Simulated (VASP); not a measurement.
# CaBr2: NMR shieldings, part 3 of 3

Aim: NMR shielding tensors and field gradients of CaBr2. The cell is of the rutile type, one of the forms listed for this formula. The start is a computed cell from the Materials Project.

VASP 6.6.1, plane waves and PAW; the level of theory is named at each step.

So far. Step 2 (Ground state): The cell has a gap of 4.16 eV on this mesh and a pressure of -2.4 GPa, which holds the misfit of the given cell and coordinates with this functional, and any error of cutoff, mesh and data sets. Spin-orbit coupling is left out, which can shift or reorder these edges. Forces of up to 0.073 eV/Å remain in these settings, with PBE data sets under LDA.

**3. Shielding tensors (continued)**

Level of this step: chemical shifts by linear response (GIPAW), LDA; plane waves and PAW (Br, Ca_sv) (VASP).

From OUTCAR (step 3):

```text
 Found     24 irreducible k-points:

   k-points           NKPTS =     24   k-points in BZ     NKDIM =     24   number of bands    NBANDS=     30

   dimension x,y,z NGX =    48 NGY =   48 NGZ =   28
   dimension x,y,z NGXF=    96 NGYF=   96 NGZF=   56

   ENCUT  =  380.0 eV  27.93 Ry    5.28 a.u.  10.82 10.82  6.96*2*pi/ulx,y,z

   NELECT =      48.0000    total number of electrons

  Total       -2.8700978     -2.8700978     -3.3162260      0.0000000      0.0000000      0.0000000
  in kB      -22.6512072    -22.6512072    -26.1721127      0.0000000      0.0000000      0.0000000
  external PRESSURE =     -23.8248423 kB  Pullay stress =       0.0000000 kB

  energy-cutoff  :      380.00
  volume of cell :      203.01
      direct lattice vectors                 reciprocal lattice vectors
     6.808124740  0.000000000  0.000000000     0.146883325  0.000000000  0.000000000
     0.000000000  6.808124740  0.000000000     0.000000000  0.146883325  0.000000000
     0.000000000  0.000000000  4.379866930     0.000000000  0.000000000  0.228317439

 POSITION                                       TOTAL-FORCE (eV/Angst)
 -----------------------------------------------------------------------------------
      1.34610      5.46203      2.18993        -0.052741      0.052741      0.000000
      2.05797      2.05797      0.00000         0.052741      0.052741      0.000000
      4.75016      4.75016      0.00000        -0.052741     -0.052741     -0.000000
      5.46203      1.34610      2.18993         0.052741     -0.052741      0.000000
      3.40406      3.40406      2.18993         0.000000      0.000000      0.000000
      0.00000      0.00000      0.00000         0.000000      0.000000      0.000000
 -----------------------------------------------------------------------------------
    total drift:                                0.000000     -0.000000      0.000000

 Electric field gradients after diagonalization (V/A^2)
 (convention: |V_zz| > |V_xx| > |V_yy|)
----------------------------------------------------------------------
 ion       V_xx      V_yy      V_zz     asymmetry (V_yy - V_xx)/ V_zz
----------------------------------------------------------------------
   1      87.991    30.218  -118.209       0.489
   2      87.991    30.218  -118.209       0.489
   3      87.991    30.218  -118.209       0.489
   4      87.991    30.218  -118.209       0.489
   5       3.649     2.638    -6.287       0.161
   6       3.649     2.638    -6.287       0.161
----------------------------------------------------------------------

  ORBITAL MAGNETIC SUSCEPTIBILITY, excluding core contribution
 -------------------------------------------------------------
  Approximate magnetic susceptibility, pGv (10^-6 cm^3/mole)
     1       -116.242203          0.000000          0.000000
     2         -0.000000       -116.242203          0.000000
     3          0.000000          0.000000       -117.585002
 -------------------------------------------------------------
  Approximate magnetic susceptibility, vGv (10^-6 cm^3/mole)
     1       -106.973623          0.000000          0.000000
     2          0.000000       -106.973623          0.000000
     3          0.000000          0.000000       -109.173003

  CSA tensor (J. Mason, Solid State Nucl. Magn. Reson. 2, 285 (1993))
  for chemical shielding  (including the isotropic core contribution)

  BDIR labels direction of applied magnetic field (i.e. B0)
  For BDIR==1, B0 along x-axis, etc.
  Induced field listed along cartesian directions for each BDIR
 ------------------------------------------------------------------------------------------
                 EXCLUDING G=0 CONTRIBUTION              INCLUDING G=0 CONTRIBUTION
 ------------------------------------------------------------------------------------------
  ion  BDIR            X           Y           Z                X           Y           Z
          (   iso_shield        span        skew ) (   iso_shield        span        skew )
 ------------------------------------------------------------------------------------------
    1     1    2136.6938   -217.5864      0.0000        2146.4221   -217.5864      0.0000
          2    -217.5864   2136.6938      0.0000        -217.5864   2146.4221      0.0000
          3       0.0000     -0.0000   2122.6033           0.0000     -0.0000   2132.4235
          (    2131.9970    435.1728      0.0648 ) (    2141.7559    435.1728      0.0643 )

    2     1    2136.6938    217.5864      0.0000        2146.4221    217.5864      0.0000
          2     217.5864   2136.6938     -0.0000         217.5864   2146.4221     -0.0000
          3       0.0000      0.0000   2122.6033           0.0000      0.0000   2132.4235
          (    2131.9970    435.1728      0.0648 ) (    2141.7559    435.1728      0.0643 )

    3     1    2136.6938    217.5864      0.0000        2146.4221    217.5864      0.0000
          2     217.5864   2136.6938      0.0000         217.5864   2146.4221      0.0000
          3       0.0000      0.0000   2122.6033           0.0000      0.0000   2132.4235
          (    2131.9970    435.1728      0.0648 ) (    2141.7559    435.1728      0.0643 )

    4     1    2136.6938   -217.5864     -0.0000        2146.4221   -217.5864     -0.0000
          2    -217.5864   2136.6938      0.0000        -217.5864   2146.4221      0.0000
          3       0.0000     -0.0000   2122.6033           0.0000     -0.0000   2132.4235
          (    2131.9970    435.1728      0.0648 ) (    2141.7559    435.1728      0.0643 )

    5     1     950.0577    -15.9526      0.0000         959.7860    -15.9526      0.0000
          2     -15.9526    950.0577      0.0000         -15.9526    959.7860      0.0000
          3       0.0000      0.0000    969.4071           0.0000      0.0000    979.2274
          (     956.5075     35.3020     -0.8076 ) (     966.2664     35.3940     -0.8029 )

    6     1     950.0577     15.9526      0.0000         959.7860     15.9526      0.0000
          2      15.9526    950.0577      0.0000          15.9526    959.7860      0.0000
          3       0.0000      0.0000    969.4071           0.0000      0.0000    979.2274
          (     956.5075     35.3020     -0.8076 ) (     966.2664     35.3940     -0.8029 )
 ------------------------------------------------------------------------------------------

[... 4 parts as in an earlier step ...]

[... 2 further parts left out ...]
```

The atoms bear forces, and field gradients depend strongly on their positions.

Numbers from this step:

| Property | Result |
| --- | --- |
| free energy (TOTEN) | -25.09 eV |
| Fermi energy | -0.5157 eV |
| pressure | -2.382 GPa |

Valence and core; the G = 0 term is that of a spherical sample. NMR shielding, by row:

```tsv
atom	isotropic shielding (ppm)	span (ppm)	skew	isotropic shielding without the G = 0 term (ppm)
Br1	2142	435.2	0.0643	2132
Br2	2142	435.2	0.0643	2132
Br3	2142	435.2	0.0643	2132
Br4	2142	435.2	0.0643	2132
Ca5	966.3	35.39	-0.8029	956.5
Ca6	966.3	35.39	-0.8029	956.5
```

Electric field gradients, by row:

```tsv
atom	Vxx (V/Å²)	Vyy (V/Å²)	Vzz (V/Å²)	asymmetry
Br1	87.99	30.22	-118.2	0.489
Br2	87.99	30.22	-118.2	0.489
Br3	87.99	30.22	-118.2	0.489
Br4	87.99	30.22	-118.2	0.489
Ca5	3.649	2.638	-6.287	0.161
Ca6	3.649	2.638	-6.287	0.161
```

**4. Summary of results**

```yaml
br_isotropic_shielding: 2141.8 ppm
ca_isotropic_shielding: 966.3 ppm
```

At LDA the isotropic shieldings are Br 2141.8 ppm; Ca 966.3 ppm. The widest tensor is that of Br1, with a span (largest less smallest principal value) of 435 ppm. The largest field gradient is Vzz = -118 V/Å² at Br1. Shifts were not obtained, since a shift is the shielding of a reference compound, computed alike, less these values. The G = 0 term is the part set by the sample's shape, taken here for a sphere. Spin-orbit effects on the shifts of and near heavy atoms are left out. Semilocal functionals put the empty Ca 3d states too low, a known bias of shieldings near Ca. No finer mesh was run. The cell is of the rutile type, one of the forms listed for this formula. The atoms weren't relaxed and carry forces of up to 0.075 eV/Å at LDA in the first shielding run, so the numbers belong to the given coordinates, and a relaxation would change them.

Measured cost of the runs behind these results (VASP, LDA, CaBr2, 6 atoms), all on 4 MPI ranks of AMD EPYC 7R43 (Zen 3), shared host:

| run | k-mesh | cutoff | wall time |
| --- | --- | --- | --- |
| SCF | 3×3×4 | 400 eV | 23 s |
| NMR shieldings and field gradients | 4×4×6 | 380 eV | 15 min |

[Lines on the potential files, build, host, timing and source positions are cut from VASP's logs without a mark.]

[Logs are printed without paths, hosts, clocks, repeated set-up lines and the standing remarks that a program may print on its own settings, such as how far it seeks lower states.]

[Hosts, paths, dates, database ids (printed as entryN), source tags and the programs' standing remarks are cut or masked in the printed files.]
